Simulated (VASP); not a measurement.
# CsCdCl3 (Pm-3m) in VASP: notebook

The runs below take CsCdCl3 through single point, relaxation of cell and atoms, with r2SCAN.

All numbers are computed with VASP 6.6.1; they aren't measurements. Logs are shortened: lines on timing, memory, paths and dates and some standing lists are left out, and cuts for length are marked.

## 1. The cell of the first run

Symmetry: Pm-3m, No. 221, cubic system. Conventional cell: a = 5.362 Å, b = 5.362 Å, c = 5.362 Å, α = 90.00°, β = 90.00°, γ = 90.00°. Cs (site symmetry m-3m) has 12 Cl at 3.79 Å and 8 Cd at 4.64 Å within 5.0 Å. Cd (site symmetry m-3m) has 6 Cl at 2.68 Å within 3.5 Å. Cl (site symmetry 4/mmm) has 2 Cd at 2.68 Å within 3.5 Å.

## 2. Single point, r2SCAN

POSCAR reads:

```
CsCdCl3
1.0
    5.3617007700      0.0000000000      0.0000000000
    0.0000000000      5.3617007700      0.0000000000
    0.0000000000      0.0000000000      5.3617007700
Cs Cd Cl
1 1 3
Direct
    0.0000000000      0.0000000000      0.0000000000
    0.5000000000      0.5000000000      0.5000000000
    0.0000000000      0.5000000000      0.5000000000
    0.5000000000      0.0000000000      0.5000000000
    0.5000000000      0.5000000000      0.0000000000
```

INCAR.step1 reads:

```
SYSTEM = CsCdCl3
ALGO     = Normal         ! electronic algorithm
EDIFF    = 1E-4           ! SCF threshold, eV
ENCUT    = 520            ! plane-wave cutoff, eV
GGA      = PE             ! functional
ISMEAR   = -1             ! smearing method
LASPH    = .True.         ! aspherical terms in the spheres
LCHARG   = .False.        ! write CHGCAR
LREAL    = .False.        ! projectors in reciprocal space
LWAVE    = .True.         ! write WAVECAR
NBANDS   = 29             ! bands
NELM     = 100            ! most SCF steps
PREC     = Accurate       ! precision mode
SIGMA    = 0.02           ! smearing width, eV
```

INCAR.step2 reads:

```
SYSTEM = CsCdCl3
ALGO     = Normal         ! electronic algorithm
EDIFF    = 1E-6           ! SCF threshold, eV
ENCUT    = 520            ! plane-wave cutoff, eV
ISIF     = 2              ! what is computed and relaxed
ISMEAR   = -1             ! smearing method
ISTART   = 1            
LASPH    = .True.         ! aspherical terms in the spheres
LCHARG   = .False.        ! write CHGCAR
LMIXTAU  = .True.       
LREAL    = .False.        ! projectors in reciprocal space
LWAVE    = .False.        ! write WAVECAR
METAGGA  = R2SCAN         ! meta-GGA
NBANDS   = 29             ! bands
NELM     = 100            ! most SCF steps
PREC     = Accurate       ! precision mode
SIGMA    = 0.02           ! smearing width, eV
```

KPOINTS reads:

```
k-points
0
Gamma
  6 6 6
  0 0 0
```

Potentials or basis: VASP PAW PBE potentials, release 64 (Cs_sv, Cd, Cl).

Launch:

```bash
$ cat potpaw_PBE.64/Cs_sv/POTCAR potpaw_PBE.64/Cd/POTCAR potpaw_PBE.64/Cl/POTCAR > POTCAR
$ cp INCAR.step1 INCAR
$ mpirun -np 1 vasp_std > vasp.out
$ cp INCAR.step2 INCAR
$ mpirun -np 1 vasp_std > vasp.out
```

OUTCAR:

```text
SYSTEM = CsCdCl3
   EDIFF = 1E-6
   ENCUT = 520
   ISIF = 2
   ISMEAR = -1
   ISTART = 1
   LASPH = .True.
   LREAL = .False.
   METAGGA = R2SCAN
   NELM = 100
   PREC = Accurate

 ion  position               nearest neighbor table
   1  0.000  0.000  0.000-
   2  0.500  0.500  0.500-   3 2.68   4 2.68   5 2.68   5 2.68   4 2.68   3 2.68
   3  0.000  0.500  0.500-   2 2.68   2 2.68
   4  0.500  0.000  0.500-   2 2.68   2 2.68
   5  0.500  0.500  0.000-   2 2.68   2 2.68

  LATTYP: Found a simple cubic cell.
 ALAT       =     5.3617007700

  Lattice vectors:

 A1 = (   5.3617007700,   0.0000000000,   0.0000000000)
 A2 = (   0.0000000000,   5.3617007700,   0.0000000000)
 A3 = (   0.0000000000,   0.0000000000,   5.3617007700)

Analysis of symmetry for initial positions (statically):
=====================================================================
 Subroutine PRICEL returns:
 Original cell was already a primitive cell.

 Routine SETGRP: Setting up the symmetry group for a
 simple cubic supercell.

 Subroutine GETGRP returns: Found 48 space group operations
 (whereof 48 operations were pure point group operations)
 out of a pool of 48 trial point group operations.

The static configuration has the point symmetry O_h .

Analysis of symmetry for dynamics (positions and initial velocities):
=====================================================================
 Subroutine PRICEL returns:
 Original cell was already a primitive cell.

 Routine SETGRP: Setting up the symmetry group for a
 simple cubic supercell.

 Subroutine GETGRP returns: Found 48 space group operations
 (whereof 48 operations were pure point group operations)
 out of a pool of 48 trial point group operations.

The dynamic configuration has the point symmetry O_h .

 Subroutine INISYM returns: Found 48 space group operations
 (whereof 48 operations are pure point group operations),
 and found     1 'primitive' translations

----------------------------------------------------------------------------------------

                                     Primitive cell

  volume of cell :     154.1373

  direct lattice vectors                    reciprocal lattice vectors
     5.361700770  0.000000000  0.000000000     0.186507984  0.000000000  0.000000000
     0.000000000  5.361700770  0.000000000     0.000000000  0.186507984  0.000000000
     0.000000000  0.000000000  5.361700770     0.000000000  0.000000000  0.186507984

  length of vectors
     5.361700770  5.361700770  5.361700770     0.186507984  0.186507984  0.186507984

  position of ions in fractional coordinates (direct lattice)
     0.000000000  0.000000000  0.000000000
     0.500000000  0.500000000  0.500000000
     0.000000000  0.500000000  0.500000000
     0.500000000  0.000000000  0.500000000
     0.500000000  0.500000000  0.000000000

  ion indices of the primitive-cell ions
   primitive index   ion index
                 1           1
                 2           2
                 3           3
                 4           4
                 5           5

----------------------------------------------------------------------------------------

 KPOINTS: k-points

Automatic generation of k-mesh.
 Grid dimensions read from file:
 generate k-points for:    6    6    6

 Generating k-lattice:

  Cartesian coordinates                     Fractional coordinates (reciprocal lattice)
     0.031084664  0.000000000  0.000000000     0.166666667  0.000000000  0.000000000
     0.000000000  0.031084664  0.000000000     0.000000000  0.166666667  0.000000000
     0.000000000  0.000000000  0.031084664     0.000000000  0.000000000  0.166666667

  Length of vectors
     0.031084664  0.031084664  0.031084664

  Shift w.r.t. Gamma in fractional coordinates (k-lattice)
     0.000000000  0.000000000  0.000000000

 Subroutine IBZKPT returns following result:
 ===========================================

 Found     20 irreducible k-points:

 Following reciprocal coordinates:
            Coordinates               Weight
  0.000000  0.000000  0.000000      1.000000
  0.166667  0.000000  0.000000      6.000000
  0.333333  0.000000  0.000000      6.000000
  0.500000  0.000000  0.000000      3.000000
  0.166667  0.166667  0.000000     12.000000
  0.333333  0.166667  0.000000     24.000000
[... 12 lines left out ...]
  0.500000  0.500000  0.333333      6.000000
  0.500000  0.500000  0.500000      1.000000
   k-points           NKPTS =     20   k-points in BZ     NKDIM =     20   number of bands    NBANDS=     29
   number of dos      NEDOS =    301   number of ions     NIONS =      5
   total plane-waves  NPLWV =  64000
   dimension x,y,z NGX =    40 NGY =   40 NGZ =   40
   dimension x,y,z NGXF=    80 NGYF=   80 NGZF=   80
   ions per type =               1   1   3
   NGX,Y,Z   is equivalent  to a cutoff of  12.40, 12.40, 12.40 a.u.
   NGXF,Y,Z  is equivalent  to a cutoff of  24.80, 24.80, 24.80 a.u.
 SYSTEM =  CsCdCl3
   PREC   = accura    normal or accurate (medium, high low for compatibility)
   ISTART =      1    job   : 0-new  1-cont  2-samecut
   ICHARG =      0    charge: 1-file 2-atom 10-const
   ISPIN  =      1    spin polarized calculation?
   LNONCOLLINEAR =      F non collinear calculations
   LSORBIT =      F    spin-orbit coupling
   LASPH  =      T    aspherical Exc in radial PAW
   ENCUT  =  520.0 eV  38.22 Ry    6.18 a.u.   9.97  9.97  9.97*2*pi/ulx,y,z
   NELM   =    100;   NELMIN=  2; NELMDL=  0     # of ELM steps
   EDIFF  = 0.1E-05   stopping-criterion for ELM
   LREAL  =      F    real-space projection
   EDIFFG = 0.1E-04   stopping-criterion for IOM
   NSW    =      0    number of steps for IOM
   IBRION =     -1    ionic relax: 0-MD 1-quasi-New 2-CG
   NFREE  =      0    steps in history (QN), initial steepest desc. (CG)
   ISIF   =      2    stress and relaxation
   ISYM   =      2    0-nonsym 1-usesym 2-fastsym
   POTIM  = 0.5000    time-step for ionic-motion
   TEBEG  =    0.0;   TEEND  =   0.0 temperature during run
   PSTRESS=    0.0 pullay stress
   NELECT =      42.0000    total number of electrons
   NUPDOWN=      -1.0000    fix difference up-down
   EMIN   =  10.00;   EMAX   =-10.00  energy-range for DOS
   EFERMI =   0.00;   METHOD = LEGACY
   ISMEAR =    -1;   SIGMA  =   0.02  broadening in eV -4-tet -1-fermi 0-gaus
   EFERMI_NEDOS =   21; number of points for ismear=-14 and -15
   IALGO  =     38    algorithm
   IMIX   =      4    mixing-type and parameters
     AMIX     =   0.40;   BMIX     =  1.00
     AMIX_MAG =   1.60;   BMIX_MAG =  1.00
  volume/ion in A,a.u.               =      30.83       208.03
  Fermi-wavevector in a.u.,A,eV,Ry     =   1.061342  2.005646 15.326240  1.126447
  Thomas-Fermi vector in A             =   2.196755
   LORBIT       =      0    0 simple, 1 ext, 2 COOP (PROOUT), +10 PAW based schemes
   METAGGA = R2SCAN    functional components
   LHFCALC =     F    Hartree Fock is set to
   AEXX    =    0.0000 exact exchange contribution
   IVDW    =     0    specifies the selected vdW correction
   LEPSILON=     F    determine dielectric tensor
   LRPA    =     F    only Hartree local field effects (RPA)
 non-spin polarized calculation
  energy-cutoff  :      520.00
  volume of cell :      154.14
 maximum number of plane-waves:      4224
 NGX is ok and might be reduce to    40
   NGX = 19   NGY = 19   NGZ = 19

 number of electron      41.9999995 magnetization

 Free energy of the ion-electron system (eV)
  ---------------------------------------------------
  ext. energy  EPLUGINS =         0.00000000
  ---------------------------------------------------
  free energy    TOTEN  =       -72.05769676 eV

  energy without entropy =      -72.05769676  energy(sigma->0) =      -72.05769676

 E-fermi :  -0.6716     XC(G=0):  -8.7266

 val. band max:       -1.0951918774   @ k =   0.5000   0.5000   0.5000
 cond. band min:       1.2469730860   @ k =   0.0000   0.0000   0.0000
 fundamental gap:      2.3421649635
 Fermi energy:        -0.6716106338

 k-point     1 :       0.0000    0.0000    0.0000
  band No.  band energies     occupation
      1     -20.4613      2.00000
      2     -14.8060      2.00000
      3     -14.3728      2.00000
      4     -14.3728      2.00000
      5      -7.6235      2.00000
      6      -7.6235      2.00000
[... 21 lines left out ...]
     28       7.1388      0.00000
     29      10.8458      0.00000

 k-point     2 :       0.1667    0.0000    0.0000
  band No.  band energies     occupation
      1     -20.4599      2.00000
      2     -14.7791      2.00000
      3     -14.3836      2.00000
      4     -14.3718      2.00000
      5      -7.6332      2.00000
      6      -7.6332      2.00000
[... 21 lines left out ...]
     28       7.3766      0.00000
     29      10.3934      0.00000

 k-point     3 :       0.3333    0.0000    0.0000
  band No.  band energies     occupation
      1     -20.4570      2.00000
      2     -14.7205      2.00000
      3     -14.4090      2.00000
      4     -14.3698      2.00000
      5      -7.8275      2.00000
      6      -7.6517      2.00000
[... 21 lines left out ...]
     28       7.9715      0.00000
     29       8.8974      0.00000

 k-point     4 :       0.5000    0.0000    0.0000
  band No.  band energies     occupation
      1     -20.4556      2.00000
      2     -14.6875      2.00000
      3     -14.4251      2.00000
      4     -14.3688      2.00000
      5      -7.9506      2.00000
      6      -7.6606      2.00000
[... 21 lines left out ...]
     28       8.4036      0.00000
     29       8.4036      0.00000

 k-point     5 :       0.1667    0.1667    0.0000
  band No.  band energies     occupation
      1     -20.4585      2.00000
      2     -14.7514      2.00000
      3     -14.3877      2.00000
      4     -14.3769      2.00000
      5      -7.6416      2.00000
      6      -7.6344      2.00000
[... 21 lines left out ...]
     28       7.6046      0.00000
     29       9.9089      0.00000
[... 382 lines left out ...]
     28       8.1539      0.00000
     29       8.9106      0.00000

 k-point    18 :       0.5000    0.3333    0.3333
  band No.  band energies     occupation
      1     -20.4495      2.00000
      2     -14.4920      2.00000
      3     -14.4261      2.00000
      4     -14.4090      2.00000
      5      -8.0350      2.00000
      6      -7.9381      2.00000
[... 21 lines left out ...]
     28       8.4402      0.00000
     29       8.7199      0.00000

 k-point    19 :       0.5000    0.5000    0.3333
  band No.  band energies     occupation
      1     -20.4486      2.00000
      2     -14.4485      2.00000
      3     -14.4247      2.00000
      4     -14.4247      2.00000
      5      -8.0746      2.00000
      6      -7.9892      2.00000
[... 21 lines left out ...]
     28       8.4168      0.00000
     29       8.5483      0.00000

 k-point    20 :       0.5000    0.5000    0.5000
  band No.  band energies     occupation
      1     -20.4478      2.00000
      2     -14.4222      2.00000
      3     -14.4222      2.00000
      4     -14.4222      2.00000
      5      -8.0744      2.00000
      6      -8.0744      2.00000
[... 21 lines left out ...]
     28       8.3507      0.00000
     29       8.3507      0.00000

------------------------ aborting loop because EDIFF is reached ----------------------------------------

  FORCE on cell =-STRESS in cart. coord.  units (eV):
  Direction    XX          YY          ZZ          XY          YZ          ZX
  --------------------------------------------------------------------------------------
  -------------------------------------------------------------------------------------
  Total       -1.6540140     -1.6540140     -1.6540140     -0.0000000     -0.0000000      0.0000000
  in kB      -17.1926191    -17.1926191    -17.1926191     -0.0000000     -0.0000000      0.0000000
  external PRESSURE =     -17.1926191 kB  Pullay stress =       0.0000000 kB

 VOLUME and BASIS-vectors are now :
 -----------------------------------------------------------------------------
  energy-cutoff  :      520.00
  volume of cell :      154.14
      direct lattice vectors                 reciprocal lattice vectors
     5.361700770  0.000000000  0.000000000     0.186507984  0.000000000  0.000000000
     0.000000000  5.361700770  0.000000000     0.000000000  0.186507984  0.000000000
     0.000000000  0.000000000  5.361700770     0.000000000  0.000000000  0.186507984

 POSITION                                       TOTAL-FORCE (eV/Angst)
 -----------------------------------------------------------------------------------
      0.00000      0.00000      0.00000         0.000000      0.000000      0.000000
      2.68085      2.68085      2.68085         0.000000      0.000000      0.000000
      0.00000      2.68085      2.68085         0.000000      0.000000      0.000000
      2.68085      0.00000      2.68085         0.000000      0.000000      0.000000
      2.68085      2.68085      0.00000         0.000000      0.000000      0.000000
 -----------------------------------------------------------------------------------
    total drift:                                0.000000      0.000000     -0.000000

  FREE ENERGIE OF THE ION-ELECTRON SYSTEM (eV)
  ---------------------------------------------------
  free  energy   TOTEN  =       -72.0576967639 eV

  energy  without entropy=      -72.0576967638  energy(sigma->0) =      -72.05769676
```

Run time: 2.9 min. Hardware: 1 thread of Intel Xeon Platinum 8375C at 2.90GHz (Ice Lake), shared host; peak memory 0.3 GiB.

What came out:

```yaml
Free_energy: -72.0577 eV
Pressure: -1.7 GPa
Band_gap_on_the_k_mesh: 2.34 eV (least direct gap 2.71 eV)
```

Levels at points of the mesh, in eV from the valence-band top:
```csv
k point,band 17,band 18,band 19,band 20,band 21,band 22,band 23,band 24,band 25,band 26
"(0.00, 0.00, 0.00)",-0.61,-0.61,-0.36,-0.36,-0.36,2.34,6.68,7.01,7.01,8.23
"(0.50, 0.00, 0.00)",-0.77,-0.65,-0.65,-0.56,-0.56,4.68,7.84,8.14,8.78,8.95
"(0.50, 0.50, 0.00)",-0.78,-0.77,-0.77,-0.09,-0.01,6.35,7.97,7.97,8.63,8.94
"(0.50, 0.50, 0.50)",-0.07,-0.07,-0.07,0.00,0.00,6.71,6.71,6.71,8.03,8.45
```

Caveat: the PAW data sets were made with another functional, which shifts forces and pressure a little; spin-orbit coupling is left out, which moves the levels of the heavy elements.

## 3. Relaxation of cell and atoms, r2SCAN

This run uses another cell than the first one, of 28.12 Å³/atom.

Edit POSCAR of step 2 so:

```diff
@@ -2,5 +2,5 @@
 1.0
-    5.3617007700      0.0000000000      0.0000000000
-    0.0000000000      5.3617007700      0.0000000000
-    0.0000000000      0.0000000000      5.3617007700
+    5.2000000000      0.0000000000      0.0000000000
+    0.0000000000      5.2000000000      0.0000000000
+    0.0000000000      0.0000000000      5.2000000000
 Cs Cd Cl
```

INCAR.step1 reads:

```
PREC = Accurate ; ENCUT = 600
ISMEAR = -1 ; SIGMA = 0.02
LREAL = F ; LASPH = T
NELM = 60 ; GGA = PE
ALGO = Normal ; EDIFF = 1E-4
LWAVE = T ; LCHARG = F
```

INCAR.step2 reads:

```
PREC = Accurate ; ENCUT = 600
EDIFF = 1E-7 ; ISMEAR = -1
SIGMA = 0.02 ; LREAL = F
LASPH = T ; NELM = 60
ALGO = Normal ; ISIF = 3
LWAVE = F ; LCHARG = F
METAGGA = R2SCAN ; LMIXTAU = T
IBRION = 2 ; NSW = 80
EDIFFG = -0.01 ; ISTART = 1
```

KPOINTS reads:

```
Automatic mesh
0
Gamma
  6 6 6
```

Potentials or basis: VASP PAW PBE potentials, release 64 (Cs_sv, Cd, Cl).

Launch:

```bash
$ cat potpaw_PBE.64/Cs_sv/POTCAR potpaw_PBE.64/Cd/POTCAR potpaw_PBE.64/Cl/POTCAR > POTCAR
$ cp INCAR.step1 INCAR
$ mpirun -np 1 vasp_std > vasp.out
$ cp INCAR.step2 INCAR
$ mpirun -np 1 vasp_std > vasp.out
```

Wall time 16 min (1 thread of Intel Xeon 8259CL, shared host); peak memory 0.35 GiB.

Results (log left out):

```
Free energy                           : -72.1028 eV
Relaxed volume                        : 29.18 Å³/atom
Relaxed cell                          : a = 5.264 Å, b = 5.264 Å, c = 5.264 Å, α = 90.00°, β = 90.00°, γ = 90.00°
Space group after relaxing (to 0.1 Å) : Pm-3m (No. 221)
Energy gained by relaxing             : 4.7 meV/atom
Ionic steps                           : 2
Pressure after relaxing               : 0.0 GPa
Band gap on the k mesh                : 2.45 eV (least direct gap 2.95 eV)
```

Step by step:
| step | energy change (eV) | largest force (eV/Å) | pressure (GPa) | volume (Å³) |
| --- | --- | --- | --- | --- |
| 1 | 0.0000 | 0.0000 | 1.46 | 140.61 |
| 2 | -0.0235 | 0.0000 | 0.02 | 145.89 |

Final structure:
```cif
data_structure
_symmetry_space_group_name_H-M 'P 1'
_symmetry_Int_Tables_number 1
_cell_length_a 5.2644
_cell_length_b 5.2644
_cell_length_c 5.2644
_cell_angle_alpha 90.000
_cell_angle_beta 90.000
_cell_angle_gamma 90.000
_cell_volume 145.89
loop_
_atom_site_label
_atom_site_type_symbol
_atom_site_fract_x
_atom_site_fract_y
_atom_site_fract_z
_atom_site_occupancy
Cs1 Cs 0.00000 0.00000 0.00000 1
Cd1 Cd 0.50000 0.50000 0.50000 1
Cl1 Cl 0.00000 0.50000 0.50000 1
Cl2 Cl 0.50000 0.00000 0.50000 1
Cl3 Cl 0.50000 0.50000 0.00000 1
```

Levels at points of the mesh, in eV from the valence-band top:
```
           k point  band 18  band 19  band 20  band 21  band 22  band 23  band 24  band 25
(0.00, 0.00, 0.00)    -0.80    -0.50    -0.50    -0.50     2.45     6.69     6.84     6.84
(0.50, 0.00, 0.00)    -0.81    -0.81    -0.73    -0.73     4.94     7.89     8.08     8.68
(0.50, 0.50, 0.00)    -0.95    -0.95    -0.22    -0.01     6.72     8.06     8.06     8.60
(0.50, 0.50, 0.50)    -0.20    -0.20     0.00     0.00     6.68     6.68     6.68     8.44
```

Caveat: the PAW data sets were made with another functional, which shifts forces and pressure a little; spin-orbit coupling is left out, which moves the levels of the heavy elements. r2SCAN opens gaps a little over a GGA but as a rule still falls short of measured ones.
